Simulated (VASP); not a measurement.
# ThGeO4 (I4_1/amd) in VASP: single point with LDA

Aim: the single point of ThGeO4 with LDA.

All numbers are computed with VASP 6.6.1; they aren't measurements. Logs are shortened: lines on timing, memory, paths and dates and some standing lists are left out, and cuts for length are marked.

## 1. The cell of the first run

Symmetry: I4_1/amd, No. 141, tetragonal system. Conventional cell: a = 7.230 Å, b = 7.230 Å, c = 6.539 Å, α = 90.00°, β = 90.00°, γ = 90.00°. Within 3.1 Å of Th (site symmetry -4m2) lie 8 O at 2.36 to 2.47 Å. Ge (site symmetry -4m2) has 4 O at 1.75 Å within 2.3 Å. O (site symmetry m) has 1 Ge at 1.75 Å within 2.3 Å.

## 2. Single point, LDA

Contents of INCAR:

```
  PREC = Accurate
  ENCUT = 520
  EDIFF = 1E-7
  ISMEAR = 0
  SIGMA = 0.01
  LREAL = F
  LASPH = T
  NELM = 100
  ALGO = Normal
  ISIF = 2
  LWAVE = F
  LCHARG = T
  GGA = CA
  LELF = T
  LVHAR = T
  NBANDS = 62
  LUSENCCL = F
```

Contents of KPOINTS:

```
regular mesh
0
Gamma
  2 2 2
```

Contents of POSCAR:

```
ThGeO4
1.0
   -3.6150000000      3.6150000000      3.2695000000
    3.6150000000     -3.6150000000      3.2695000000
    3.6150000000      3.6150000000     -3.2695000000
Th Ge O
2 2 8
Direct
    0.0000000000      0.0000000000      0.0000000000
    0.7500000000      0.2500000000      0.5000000000
    0.5000000000      0.5000000000      0.0000000000
    0.2500000000      0.7500000000      0.5000000000
    0.5017000000      0.3214000000      0.1803000000
    0.0714000000      0.3911000000      0.3197000000
    0.1411000000      0.3214000000      0.8197000000
    0.0714000000      0.7517000000      0.6803000000
    0.2483000000      0.9286000000      0.3197000000
    0.6786000000      0.4983000000      0.8197000000
    0.6089000000      0.9286000000      0.6803000000
    0.6786000000      0.8589000000      0.1803000000
```

Potentials or basis: VASP PAW LDA potentials, release 64 (Th, Ge_d, O).

Command:

```console
$ cat potpaw_LDA.64/Th/POTCAR potpaw_LDA.64/Ge_d/POTCAR potpaw_LDA.64/O/POTCAR > POTCAR
$ mpirun -np 1 vasp_std > vasp.out
```

OUTCAR:

```text
PREC = Accurate
   ENCUT = 520
   EDIFF = 1E-7
   ISMEAR = 0
   LREAL = F
   LASPH = T
   NELM = 100
   ISIF = 2
   GGA = CA

 ion  position               nearest neighbor table
   1  0.000  0.000  0.000-   8 2.36   9 2.36   6 2.36  11 2.36   5 2.47  10 2.47  12 2.47   7 2.47
                             3 3.27   3 3.27
   2  0.750  0.250  0.500-   5 2.36  10 2.36   7 2.36  12 2.36   8 2.47   9 2.47   6 2.47  11 2.47
                             4 3.27   4 3.27
   3  0.500  0.500  0.000-   7 1.75  12 1.75  10 1.75   5 1.75   1 3.27   1 3.27
   4  0.250  0.750  0.500-   6 1.75  11 1.75   9 1.75   8 1.75   2 3.27   2 3.27
   5  0.502  0.321  0.180-   3 1.75   2 2.36   1 2.47
   6  0.071  0.391  0.320-   4 1.75   1 2.36   2 2.47
   7  0.141  0.321  0.820-   3 1.75   2 2.36   1 2.47
   8  0.071  0.752  0.680-   4 1.75   1 2.36   2 2.47
   9  0.248  0.929  0.320-   4 1.75   1 2.36   2 2.47
  10  0.679  0.498  0.820-   3 1.75   2 2.36   1 2.47
  11  0.609  0.929  0.680-   4 1.75   1 2.36   2 2.47
  12  0.679  0.859  0.180-   3 1.75   2 2.36   1 2.47

  LATTYP: Found a body centered tetragonal cell.
 ALAT       =     7.2300000000
 C/A-ratio  =     0.9044260028

  Lattice vectors:

 A1 = (  -3.6150000000,   3.6150000000,   3.2695000000)
 A2 = (   3.6150000000,  -3.6150000000,   3.2695000000)
 A3 = (   3.6150000000,   3.6150000000,  -3.2695000000)

Analysis of symmetry for initial positions (statically):
=====================================================================
 Subroutine PRICEL returns:
 Original cell was already a primitive cell.

 Routine SETGRP: Setting up the symmetry group for a
 body centered tetragonal supercell.

 Subroutine GETGRP returns: Found 16 space group operations
 (whereof  8 operations were pure point group operations)
 out of a pool of 16 trial point group operations.

The static configuration has the point symmetry D_2d.
 The point group associated with its full space group is D_4h.

Analysis of symmetry for dynamics (positions and initial velocities):
=====================================================================
 Subroutine PRICEL returns:
 Original cell was already a primitive cell.

 Routine SETGRP: Setting up the symmetry group for a
 body centered tetragonal supercell.

 Subroutine GETGRP returns: Found 16 space group operations
 (whereof  8 operations were pure point group operations)
 out of a pool of 16 trial point group operations.

The dynamic configuration has the point symmetry D_2d.
 The point group associated with its full space group is D_4h.

 Subroutine INISYM returns: Found 16 space group operations
 (whereof  8 operations are pure point group operations),
 and found     1 'primitive' translations

----------------------------------------------------------------------------------------

                                     Primitive cell

  volume of cell :     170.9062

  direct lattice vectors                    reciprocal lattice vectors
    -3.615000000  3.615000000  3.269500000     0.000000000  0.138312586  0.152928582
     3.615000000 -3.615000000  3.269500000     0.138312586  0.000000000  0.152928582
     3.615000000  3.615000000 -3.269500000     0.138312586  0.138312586  0.000000000

  length of vectors
     6.068449575  6.068449575  6.068449575     0.206197776  0.206197776  0.195603536

  position of ions in fractional coordinates (direct lattice)
     0.000000000  0.000000000  0.000000000
     0.750000000  0.250000000  0.500000000
     0.500000000  0.500000000  0.000000000
     0.250000000  0.750000000  0.500000000
     0.501700000  0.321400000  0.180300000
     0.071400000  0.391100000  0.319700000
     0.141100000  0.321400000  0.819700000
     0.071400000  0.751700000  0.680300000
     0.248300000  0.928600000  0.319700000
     0.678600000  0.498300000  0.819700000
     0.608900000  0.928600000  0.680300000
     0.678600000  0.858900000  0.180300000

  ion indices of the primitive-cell ions
   primitive index   ion index
                 1           1
                 2           2
                 3           3
                 4           4
                 5           5
                 6           6
                 7           7
                 8           8
                 9           9
                10          10
                11          11
                12          12

----------------------------------------------------------------------------------------

 KPOINTS: regular mesh

Automatic generation of k-mesh.
 Grid dimensions read from file:
 generate k-points for:    2    2    2

 Generating k-lattice:

  Cartesian coordinates                     Fractional coordinates (reciprocal lattice)
     0.000000000  0.069156293  0.076464291     0.500000000  0.000000000  0.000000000
     0.069156293  0.000000000  0.076464291     0.000000000  0.500000000  0.000000000
     0.069156293  0.069156293  0.000000000     0.000000000  0.000000000  0.500000000

  Length of vectors
     0.103098888  0.103098888  0.097801768

  Shift w.r.t. Gamma in fractional coordinates (k-lattice)
     0.000000000  0.000000000  0.000000000

 Subroutine IBZKPT returns following result:
 ===========================================

 Found      4 irreducible k-points:

 Following reciprocal coordinates:
            Coordinates               Weight
  0.000000  0.000000  0.000000      1.000000
  0.500000  0.000000  0.000000      4.000000
  0.500000  0.500000  0.000000      2.000000
  0.500000  0.500000  0.500000      1.000000
   k-points           NKPTS =      4   k-points in BZ     NKDIM =      4   number of bands    NBANDS=     62
   number of dos      NEDOS =    301   number of ions     NIONS =     12
   total plane-waves  NPLWV = 110592
   dimension x,y,z NGX =    48 NGY =   48 NGZ =   48
   dimension x,y,z NGXF=    96 NGYF=   96 NGZF=   96
   ions per type =               2   2   8
   NGX,Y,Z   is equivalent  to a cutoff of  13.15, 13.15, 13.15 a.u.
   NGXF,Y,Z  is equivalent  to a cutoff of  26.30, 26.30, 26.30 a.u.
 SYSTEM =  unknown system
   PREC   = accura    normal or accurate (medium, high low for compatibility)
   ISTART =      0    job   : 0-new  1-cont  2-samecut
   ICHARG =      2    charge: 1-file 2-atom 10-const
   ISPIN  =      1    spin polarized calculation?
   LNONCOLLINEAR =      F non collinear calculations
   LSORBIT =      F    spin-orbit coupling
   LASPH  =      T    aspherical Exc in radial PAW
   ENCUT  =  520.0 eV  38.22 Ry    6.18 a.u.  11.28 11.28 11.28*2*pi/ulx,y,z
   NELM   =    100;   NELMIN=  2; NELMDL= -5     # of ELM steps
   EDIFF  = 0.1E-06   stopping-criterion for ELM
   LREAL  =      F    real-space projection
   EDIFFG = 0.1E-05   stopping-criterion for IOM
   NSW    =      0    number of steps for IOM
   IBRION =     -1    ionic relax: 0-MD 1-quasi-New 2-CG
   NFREE  =      0    steps in history (QN), initial steepest desc. (CG)
   ISIF   =      2    stress and relaxation
   ISYM   =      2    0-nonsym 1-usesym 2-fastsym
   POTIM  = 0.5000    time-step for ionic-motion
   TEBEG  =    0.0;   TEEND  =   0.0 temperature during run
   PSTRESS=    0.0 pullay stress
   NELECT =     100.0000    total number of electrons
   NUPDOWN=      -1.0000    fix difference up-down
   EMIN   =  10.00;   EMAX   =-10.00  energy-range for DOS
   EFERMI =   0.00;   METHOD = LEGACY
   ISMEAR =     0;   SIGMA  =   0.01  broadening in eV -4-tet -1-fermi 0-gaus
   EFERMI_NEDOS =   21; number of points for ismear=-14 and -15
   IALGO  =     38    algorithm
   IMIX   =      4    mixing-type and parameters
     AMIX     =   0.40;   BMIX     =  1.00
     AMIX_MAG =   1.60;   BMIX_MAG =  1.00
  volume/ion in A,a.u.               =      14.24        96.11
  Fermi-wavevector in a.u.,A,eV,Ry     =   1.369269  2.587544 25.509539  1.874898
  Thomas-Fermi vector in A             =   2.495160
   LORBIT       =      0    0 simple, 1 ext, 2 COOP (PROOUT), +10 PAW based schemes
   GGA     = CA    functional components
   LHFCALC =     F    Hartree Fock is set to
   AEXX    =    0.0000 exact exchange contribution
   IVDW    =     0    specifies the selected vdW correction
   LEPSILON=     F    determine dielectric tensor
   LRPA    =     F    only Hartree local field effects (RPA)
 non-spin polarized calculation
 Gauss-broadening in eV      SIGMA  =   0.01
  energy-cutoff  :      520.00
  volume of cell :      170.91
 maximum number of plane-waves:      4617
 NGX is ok and might be reduce to    48
   NGX = 23   NGY = 23   NGZ = 23

 number of electron     100.0000000 magnetization

 number of electron      99.9999993 magnetization

 Free energy of the ion-electron system (eV)
  ---------------------------------------------------
  ext. energy  EPLUGINS =         0.00000000
  ---------------------------------------------------
  free energy    TOTEN  =      -106.46556966 eV

  energy without entropy =     -106.46556966  energy(sigma->0) =     -106.46556966

 E-fermi :   2.5765     XC(G=0): -10.9094

 val. band max:        2.5181671336   @ k =   0.5000   0.5000   0.5000
 cond. band min:       6.4356598687   @ k =   0.0000   0.0000   0.0000
 fundamental gap:      3.9174927351
 Fermi energy:         2.5764655518

 k-point     1 :       0.0000    0.0000    0.0000
  band No.  band energies     occupation
      1     -33.8019      2.00000
      2     -33.7309      2.00000
      3     -20.7956      2.00000
      4     -20.7956      2.00000
      5     -20.7942      2.00000
      6     -20.7942      2.00000
[... 54 lines left out ...]
     61       8.5767      0.00000
     62       8.6218      0.00000

 k-point     2 :       0.5000    0.0000    0.0000
  band No.  band energies     occupation
      1     -33.7839      2.00000
      2     -33.7486      2.00000
      3     -20.7989      2.00000
      4     -20.7936      2.00000
      5     -20.7931      2.00000
      6     -20.7913      2.00000
[... 54 lines left out ...]
     61       8.5264      0.00000
     62       8.5965      0.00000

 k-point     3 :       0.5000    0.5000    0.0000
  band No.  band energies     occupation
      1     -33.7665      2.00000
      2     -33.7665      2.00000
      3     -20.7933      2.00000
      4     -20.7933      2.00000
      5     -20.7927      2.00000
      6     -20.7927      2.00000
[... 54 lines left out ...]
     61       8.4537      0.00000
     62       8.4553      0.00000

 k-point     4 :       0.5000    0.5000    0.5000
  band No.  band energies     occupation
      1     -33.7664      2.00000
      2     -33.7664      2.00000
      3     -20.7960      2.00000
      4     -20.7960      2.00000
      5     -20.7932      2.00000
      6     -20.7932      2.00000
[... 54 lines left out ...]
     61       8.4549      0.00000
     62       8.4557      0.00000

------------------------ aborting loop because EDIFF is reached ----------------------------------------

  FORCE on cell =-STRESS in cart. coord.  units (eV):
  Direction    XX          YY          ZZ          XY          YZ          ZX
  --------------------------------------------------------------------------------------
  -------------------------------------------------------------------------------------
  Total       -2.1915481     -2.1915481     -2.4129845      0.0000000     -0.0000000      0.0000000
  in kB      -20.5448825    -20.5448825    -22.6207594      0.0000000     -0.0000000      0.0000000
  external PRESSURE =     -21.2368415 kB  Pullay stress =       0.0000000 kB

 VOLUME and BASIS-vectors are now :
 -----------------------------------------------------------------------------
  energy-cutoff  :      520.00
  volume of cell :      170.91
      direct lattice vectors                 reciprocal lattice vectors
    -3.615000000  3.615000000  3.269500000     0.000000000  0.138312586  0.152928582
     3.615000000 -3.615000000  3.269500000     0.138312586  0.000000000  0.152928582
     3.615000000  3.615000000 -3.269500000     0.138312586  0.138312586  0.000000000

 POSITION                                       TOTAL-FORCE (eV/Angst)
 -----------------------------------------------------------------------------------
      0.00000      0.00000      0.00000         0.000000      0.000000     -0.000000
      0.00000      3.61500      1.63475         0.000000      0.000000     -0.000000
      0.00000      0.00000      3.26950         0.000000     -0.000000     -0.000000
      3.61500      0.00000      1.63475         0.000000     -0.000000     -0.000000
      0.00000      1.30357      2.10163         0.000000      0.393223     -0.258076
      2.31143     -0.00000      0.46688        -0.393223      0.000000     -0.258076
      3.61500      2.31143     -1.16787         0.000000     -0.393223     -0.258076
      4.91857      0.00000      0.46688         0.393223      0.000000     -0.258076
      3.61500     -1.30357      2.80262         0.000000     -0.393223      0.258076
      2.31143      3.61500      1.16787        -0.393223      0.000000      0.258076
      3.61500      1.30357      2.80262         0.000000      0.393223      0.258076
      1.30357      0.00000      4.43737         0.393223     -0.000000      0.258076
 -----------------------------------------------------------------------------------
    total drift:                                0.000000      0.000000     -0.000000

  FREE ENERGIE OF THE ION-ELECTRON SYSTEM (eV)
  ---------------------------------------------------
  free  energy   TOTEN  =      -106.4655696645 eV

  energy  without entropy=     -106.4655696645  energy(sigma->0) =     -106.46556966
```

Run time: 18 s. Hardware: 1 × NVIDIA H100 80GB with 1 thread of Intel Xeon Platinum 8481C at 2.70GHz (Sapphire Rapids), shared host; peak memory 1.3 GiB.

What came out:

| Item | Value |
| --- | --- |
| Free energy | -106.4656 eV |
| Pressure | -2.1 GPa |
| Largest force | 0.470 eV/Å |
| Band gap on the k mesh | 3.92 eV, indirect (least direct gap 4.08 eV) |

Forces on the atoms (eV/Å):
```
Th   0.000  0.000  0.000
Th   0.000  0.000  0.000
Ge   0.000  0.000  0.000
Ge   0.000  0.000  0.000
O    0.000  0.393 -0.258
O   -0.393  0.000 -0.258
O    0.000 -0.393 -0.258
O    0.393  0.000 -0.258
O    0.000 -0.393  0.258
O   -0.393  0.000  0.258
O    0.000  0.393  0.258
O    0.393  0.000  0.258
```

Stress tensor (GPa, compression positive):
```
-2.05  0.00  0.00
 0.00 -2.05  0.00
 0.00  0.00 -2.26
```

Caveat: the k points lie up to 0.65 Å⁻¹ apart; spin-orbit coupling is left out, which moves the levels of the heavy elements. A k mesh can miss the band edges.
